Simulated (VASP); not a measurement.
# Na3ZrF7 (P1) in VASP: single point with PBEsol

Aim: the single point of Na3ZrF7 with PBEsol.

All numbers are computed with VASP 6.6.1; they aren't measurements. Logs are shortened: lines on timing, memory, paths and dates and some standing lists are left out, and cuts for length are marked.

## Step 1: The cell of the first run

The typed cell holds 22 atoms: a = 7.646 Å, b = 7.728 Å, c = 6.279 Å, α = 90.00°, β = 124.50°, γ = 90.00°.

## Step 2: Single point, PBEsol

Input file INCAR:

```
ALGO = Normal ; EDIFF = 1E-6
ENCUT = 520 ; GGA = PS
ISIF = 2 ; ISMEAR = -1
LASPH = T ; LCHARG = T
LELF = T ; LREAL = Auto
LVHAR = T ; LWAVE = F
NBANDS = 99 ; NELM = 60
PREC = Accurate ; SIGMA = 0.01
```

Input file KPOINTS:

```
Automatic mesh
0
Gamma
  1 1 1
  0.25 0.25 0.25
```

Input file POSCAR:

```
Na3ZrF7
1.0
   -7.6457724275      0.0000000000     -0.0039615288
    0.0000000000      7.7284254275      0.0000000000
    3.5591319443      0.0000000000     -5.1732589294
Na Zr F
6 2 14
Direct
   -0.0062922469      0.2281166303      0.5009644048
    0.4937077531      0.7281166303      0.5009644048
    0.4648961877     -0.0355240662      0.9548053560
    0.9648961877      0.4644759338      0.9548053560
   -0.0353761731      0.7295713940      0.5124899038
    0.4646238269      0.2295713940      0.5124899038
    0.4629468857      0.5094434157      0.9737344793
    0.9629468857      0.0094434157      0.9737344793
    0.0971811619     -0.0079235113      0.7669541701
    0.5971811619      0.4920764887      0.7669541701
    0.3382208265      0.7173504451      0.7209997820
    0.8382208265      0.2173504451      0.7209997820
    0.0823540634      0.2284533675      0.2127185045
    0.5823540634      0.7284533675      0.2127185045
    0.4287364811      0.2499363361      0.8800028721
    0.9287364811      0.7499363361      0.8800028721
    0.1347794765      0.4780146613      0.7379564677
    0.6347794765     -0.0219853387      0.7379564677
    0.2687770520      0.9467913252      0.2567698862
    0.7687770520      0.4467913252      0.2567698862
    0.3887782853      0.4557700024      0.2326021838
    0.8887782853     -0.0442299976      0.2326021838
```

Potentials or basis: VASP PAW PBE potentials, release 64 (Na_pv, Zr_sv, F).

Started as:

```bash
> cat potpaw_PBE.64/Na_pv/POTCAR potpaw_PBE.64/Zr_sv/POTCAR potpaw_PBE.64/F/POTCAR > POTCAR
> mpirun -np 1 vasp_std > vasp.out
```

OUTCAR:

```text
EDIFF = 1E-6
   ENCUT = 520
   GGA = PS
   ISIF = 2
   ISMEAR = -1
   LASPH = T
   LREAL = Auto
   NELM = 60
   PREC = Accurate

 ion  position               nearest neighbor table
   1  0.994  0.228  0.501-  13 2.26  20 2.28  12 2.28   9 2.29  17 2.30
   2  0.494  0.728  0.501-  14 2.26  19 2.28  11 2.28  10 2.29  18 2.30
   3  0.465  0.964  0.955-  15 2.24  14 2.26  11 2.27
   4  0.965  0.464  0.955-  16 2.24  13 2.26  12 2.27
   5  0.965  0.730  0.512-  22 2.31  17 2.32
   6  0.465  0.230  0.512-  21 2.31  18 2.32
   7  0.463  0.509  0.974-  20 2.04  21 2.04  15 2.06  10 2.07  11 2.07  17 2.08  14 2.10
   8  0.963  0.009  0.974-  19 2.04  22 2.04  16 2.06   9 2.07  12 2.07  18 2.08  13 2.10
   9  0.097  0.992  0.767-   8 2.07   1 2.29
  10  0.597  0.492  0.767-   7 2.07   2 2.29
  11  0.338  0.717  0.721-   7 2.07   3 2.27   2 2.28
  12  0.838  0.217  0.721-   8 2.07   4 2.27   1 2.28
  13  0.082  0.228  0.213-   8 2.10   4 2.26   1 2.26
  14  0.582  0.728  0.213-   7 2.10   3 2.26   2 2.26
  15  0.429  0.250  0.880-   7 2.06   3 2.24
  16  0.929  0.750  0.880-   8 2.06   4 2.24
  17  0.135  0.478  0.738-   7 2.08   1 2.30   5 2.32
  18  0.635  0.978  0.738-   8 2.08   2 2.30   6 2.32
  19  0.269  0.947  0.257-   8 2.04   2 2.28
  20  0.769  0.447  0.257-   7 2.04   1 2.28
  21  0.389  0.456  0.233-   7 2.04   6 2.31
  22  0.889  0.956  0.233-   8 2.04   5 2.31

  LATTYP: Found a simple monoclinic cell.
 ALAT       =     6.2793334159
 B/A-ratio  =     1.2307716306
 C/A-ratio  =     1.0503940670
 COS(beta)  =    -0.2954871017

  Lattice vectors:

 A1 = (   3.5591319443,   0.0000000000,  -5.1732589294)
 A2 = (   0.0000000000,   7.7284254275,   0.0000000000)
 A3 = (   4.0866404832,   0.0000000000,   5.1772204582)

Analysis of symmetry for initial positions (statically):
=====================================================================
 Subroutine PRICEL returns following result:

  LATTYP: Found a base centered monoclinic cell.
 ALAT       =     7.6457734538
 B/A-ratio  =     1.0108101521
 C/A-ratio  =     0.8212816471
 COS(beta)  =    -0.5663739754

  Lattice vectors:

 A1 = (  -3.8228862137,  -3.8642127138,  -0.0019807644)
 A2 = (  -3.8228862137,   3.8642127137,  -0.0019807644)
 A3 = (   3.5591319443,   0.0000000000,  -5.1732589294)

   2 primitive cells build up your supercell.

 Routine SETGRP: Setting up the symmetry group for a
 simple monoclinic supercell.

 Subroutine GETGRP returns: Found  1 space group operations
 (whereof  1 operations were pure point group operations)
 out of a pool of  4 trial point group operations.

[... 134 lines left out ...]
   NUPDOWN=      -1.0000    fix difference up-down
   EMIN   =  10.00;   EMAX   =-10.00  energy-range for DOS
   EFERMI =   0.00;   METHOD = LEGACY
   ISMEAR =    -1;   SIGMA  =   0.01  broadening in eV -4-tet -1-fermi 0-gaus
   EFERMI_NEDOS =   21; number of points for ismear=-14 and -15
   IALGO  =     38    algorithm
   IMIX   =      4    mixing-type and parameters
     AMIX     =   0.40;   BMIX     =  1.00
     AMIX_MAG =   1.60;   BMIX_MAG =  1.00
  volume/ion in A,a.u.               =      13.90        93.80
  Fermi-wavevector in a.u.,A,eV,Ry     =   1.330084  2.513494 24.070376  1.769123
  Thomas-Fermi vector in A             =   2.459197
   LORBIT       =      0    0 simple, 1 ext, 2 COOP (PROOUT), +10 PAW based schemes
   GGA     = PS    functional components
   LHFCALC =     F    Hartree Fock is set to
   AEXX    =    0.0000 exact exchange contribution
   IVDW    =     0    specifies the selected vdW correction
   LEPSILON=     F    determine dielectric tensor
   LRPA    =     F    only Hartree local field effects (RPA)
 non-spin polarized calculation
  energy-cutoff  :      520.00
  volume of cell :      305.80
 maximum number of plane-waves:      8233
 NGX is ok and might be reduce to    60
   NGX = 29   NGY = 29   NGZ = 23

 number of electron     163.9999980 magnetization

 Free energy of the ion-electron system (eV)
  ---------------------------------------------------
  ext. energy  EPLUGINS =         0.00000000
  ---------------------------------------------------
  free energy    TOTEN  =      -125.62527375 eV

  energy without entropy =     -125.62527375  energy(sigma->0) =     -125.62527375

 E-fermi :  -1.4467     XC(G=0):  -8.9676

 val. band max:       -1.7362376549   @ k =  -0.2500   0.2500  -0.2500
 cond. band min:       4.9118405238   @ k =  -0.2500   0.2500  -0.2500
 fundamental gap:      6.6480781787
 Fermi energy:        -1.4466538798

 k-point     1 :       0.2500    0.2500    0.2500
  band No.  band energies     occupation
      1     -47.8167      2.00000
      2     -47.8139      2.00000
      3     -26.4202      2.00000
      4     -26.4178      2.00000
      5     -26.3931      2.00000
      6     -26.3893      2.00000
[... 86 lines left out ...]
     93       7.8262      0.00000
     94       7.9879      0.00000

 k-point     2 :      -0.2500    0.2500   -0.2500
  band No.  band energies     occupation
      1     -47.8167      2.00000
      2     -47.8139      2.00000
      3     -26.4201      2.00000
      4     -26.4179      2.00000
      5     -26.3929      2.00000
      6     -26.3893      2.00000
[... 86 lines left out ...]
     93       7.9056      0.00000
     94       8.0831      0.00000
 [bands above 94 left out]

------------------------ aborting loop because EDIFF is reached ----------------------------------------

  FORCE on cell =-STRESS in cart. coord.  units (eV):
  Direction    XX          YY          ZZ          XY          YZ          ZX
  --------------------------------------------------------------------------------------
  -------------------------------------------------------------------------------------
  Total       -0.4552779      0.7564755      0.2125338     -0.5651392      1.4263634     -1.5291446
  in kB       -2.3853703      3.9634560      1.1135436     -2.9609743      7.4732479     -8.0117566
  external PRESSURE =       0.8972098 kB  Pullay stress =       0.0000000 kB

 VOLUME and BASIS-vectors are now :
 -----------------------------------------------------------------------------
  energy-cutoff  :      520.00
  volume of cell :      305.80
      direct lattice vectors                 reciprocal lattice vectors
    -7.645772427  0.000000000 -0.003961529    -0.130744626  0.000000000 -0.089950529
     0.000000000  7.728425428  0.000000000     0.000000000  0.129392463  0.000000000
     3.559131944  0.000000000 -5.173258929     0.000100120  0.000000000 -0.193232868

 POSITION                                       TOTAL-FORCE (eV/Angst)
 -----------------------------------------------------------------------------------
     -5.81466      1.76298     -2.59556        -0.003387     -0.000266      0.003525
     -1.99178      5.62720     -2.59357        -0.003387     -0.000266      0.003525
     -0.15621      7.45388     -4.94130         0.001449      0.010504     -0.002798
     -3.97910      3.58967     -4.94328         0.001449      0.010504     -0.002798
     -5.55128      5.63844     -2.65506         0.003089     -0.000256      0.004346
     -1.72839      1.77423     -2.65308         0.003089     -0.000256      0.004346
[... 14 lines left out ...]
     -2.14465      3.52238     -1.20485         0.046889     -0.011016     -0.042200
     -5.96753      7.38660     -1.20683         0.046889     -0.011016     -0.042200
 -----------------------------------------------------------------------------------
    total drift:                                0.001149      0.011146     -0.003291

  FREE ENERGIE OF THE ION-ELECTRON SYSTEM (eV)
  ---------------------------------------------------
  free  energy   TOTEN  =      -125.6252737517 eV

  energy  without entropy=     -125.6252737517  energy(sigma->0) =     -125.62527375
```

Wall time 2.3 min (1 thread of Intel Xeon Platinum 8488C (Sapphire Rapids), shared host); peak memory 0.42 GiB.

What came out:

```yaml
Free_energy: -125.6253 eV
Pressure: 0.1 GPa
Largest_force: 0.071 eV/Å
Band_gap_on_the_k_mesh: 6.65 eV
```

Forces in eV/Å, atoms in the order of the input:
```
Na  -0.003  0.000  0.004
Na  -0.003  0.000  0.004
Na   0.001  0.011 -0.003
Na   0.001  0.011 -0.003
Na   0.003  0.000  0.004
Na   0.003  0.000  0.004
Zr   0.011  0.016  0.018
Zr   0.011  0.016  0.018
F   -0.044 -0.007  0.025
F   -0.044 -0.007  0.025
F    0.004  0.036  0.036
F    0.004  0.036  0.036
F   -0.002  0.027 -0.022
F   -0.002  0.027 -0.022
F    0.002 -0.047  0.012
F    0.002 -0.047  0.012
F    0.030 -0.007  0.016
F    0.030 -0.007  0.016
F   -0.049 -0.016 -0.048
F   -0.049 -0.016 -0.048
F    0.047 -0.011 -0.042
F    0.047 -0.011 -0.042
```

Stress tensor (GPa, compression positive):
```
-0.24 -0.30 -0.80
-0.30  0.40  0.75
-0.80  0.75  0.11
```

Caveat: the k points lie up to 1.05 Å⁻¹ apart; the PAW data sets were made with another functional, which shifts forces and pressure a little; a shifted mesh leaves out Γ, where band edges can lie. A k mesh can miss the band edges.
